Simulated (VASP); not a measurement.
Input of a VASP 6.6.1 run:

File POSCAR:

```
TePd
1.0
    4.1520982300      0.0000000000      0.0000000000
   -2.0760491200      3.5958225500      0.0000000000
    0.0000000000      0.0000000000      5.6719000000
Te Pd
2 2
Cartesian
    0.0333856691      2.3957808875      1.4597681116
    2.0759898629      1.2274358973      4.2400794383
    2.0108058411      3.5460589909      5.6667301199
    0.0319168469      0.0223693244      2.8131723869
```

INCAR.step1

```
ALGO = Normal
EDIFF = 1E-7
ENCUT = 520
GGA = BF
ISIF = 2
ISMEAR = -1
LASPH = T
LCHARG = T
LMAXMIX = 4
LREAL = F
LUSE_VDW = T
LWAVE = F
NELM = 60
PREC = Accurate
SIGMA = 0.1
ZAB_VDW = -1.8867
```

The input KPOINTS.step1:

```
k-points
0
Gamma
  7 7 5
```

INCAR.step2

```
ALGO = Normal
EDIFF = 1E-7
ENCUT = 520
GGA = BF
ICHARG = 11
ISIF = 2
ISMEAR = 0
LASPH = T
LCHARG = F
LMAXMIX = 4
LREAL = F
LUSE_VDW = T
LWAVE = F
NELM = 60
PREC = Accurate
SIGMA = 0.05
ZAB_VDW = -1.8867
```

Contents of KPOINTS.step2:

```
path GMKGALHA,LM,KH
20
line-mode
reciprocal
 0.0000000000  0.0000000000  0.0000000000  G
 0.5000000000  0.0000000000  0.0000000000  M

 0.5000000000  0.0000000000  0.0000000000  M
 0.3333333333  0.3333333333  0.0000000000  K

 0.3333333333  0.3333333333  0.0000000000  K
 0.0000000000  0.0000000000  0.0000000000  G

 0.0000000000  0.0000000000  0.0000000000  G
 0.0000000000  0.0000000000  0.5000000000  A

 0.0000000000  0.0000000000  0.5000000000  A
 0.5000000000  0.0000000000  0.5000000000  L

 0.5000000000  0.0000000000  0.5000000000  L
 0.3333333333  0.3333333333  0.5000000000  H

 0.3333333333  0.3333333333  0.5000000000  H
 0.0000000000  0.0000000000  0.5000000000  A

 0.5000000000  0.0000000000  0.5000000000  L
 0.5000000000  0.0000000000  0.0000000000  M

 0.3333333333  0.3333333333  0.0000000000  K
 0.3333333333  0.3333333333  0.5000000000  H
```

Potentials or basis: VASP PAW PBE potentials, release 64 (Te, Pd).

Run with:

```sh
$ cat potpaw_PBE.64/Te/POTCAR potpaw_PBE.64/Pd/POTCAR > POTCAR
$ cp INCAR.step1 INCAR
$ cp KPOINTS.step1 KPOINTS
$ mpirun -np 1 vasp_std > vasp.out
$ cp INCAR.step2 INCAR
$ cp KPOINTS.step2 KPOINTS
$ mpirun -np 1 vasp_std > vasp.out
```

Question: Predict the band gap along the path.

Answer: None (metal or under the smearing width).

Levels at the corners of the path, in eV from the Fermi level:
```
point  band 12  band 13  band 14  band 15  band 16  band 17  band 18  band 19  band 20
    Γ    -2.29    -1.10    -0.96    -0.37     0.45     1.64     1.74     2.56     3.45
    M    -2.81    -2.42    -2.25    -2.23    -1.61     0.80     2.16     3.99     4.14
    M    -2.81    -2.42    -2.25    -2.23    -1.61     0.80     2.16     3.99     4.14
    K    -2.35    -2.32    -2.23    -1.21    -1.11    -0.49    -0.48     3.05     5.97
    K    -2.35    -2.32    -2.23    -1.21    -1.11    -0.49    -0.48     3.05     5.97
    Γ    -2.29    -1.10    -0.96    -0.37     0.45     1.64     1.74     2.56     3.45
    Γ    -2.29    -1.10    -0.96    -0.37     0.45     1.64     1.74     2.56     3.45
    A    -3.07    -1.85    -1.77     0.74     0.76     0.85     0.88     4.54     4.59
    A    -3.07    -1.85    -1.77     0.74     0.76     0.85     0.88     4.54     4.59
    L    -2.82    -2.74    -2.57    -0.58    -0.34     0.37     0.47     3.47     3.52
    L    -2.82    -2.74    -2.57    -0.58    -0.34     0.37     0.47     3.47     3.52
    H    -2.95    -2.38    -2.36    -2.03    -2.00     2.01     2.03     5.37     5.39
    H    -2.95    -2.38    -2.36    -2.03    -2.00     2.01     2.03     5.37     5.39
    A    -3.07    -1.85    -1.77     0.74     0.76     0.85     0.88     4.54     4.59
    L    -2.82    -2.74    -2.57    -0.58    -0.34     0.37     0.47     3.47     3.52
    M    -2.81    -2.42    -2.25    -2.23    -1.61     0.80     2.16     3.99     4.14
    K    -2.35    -2.32    -2.23    -1.21    -1.11    -0.49    -0.48     3.05     5.97
    H    -2.95    -2.38    -2.36    -2.03    -2.00     2.01     2.03     5.37     5.39
```

Caveat: the log is that of the step along the path at fixed density, whose energy, stress, charges and moments have no meaning; spin-orbit coupling is left out, which moves the levels of the heavy elements.

Timing: the BEEF-vdW band structure behind this (4 atoms in its input) took 4.5 min of wall time on one MPI rank of Intel Xeon Platinum 8559C (Emerald Rapids). The host was shared with other jobs.
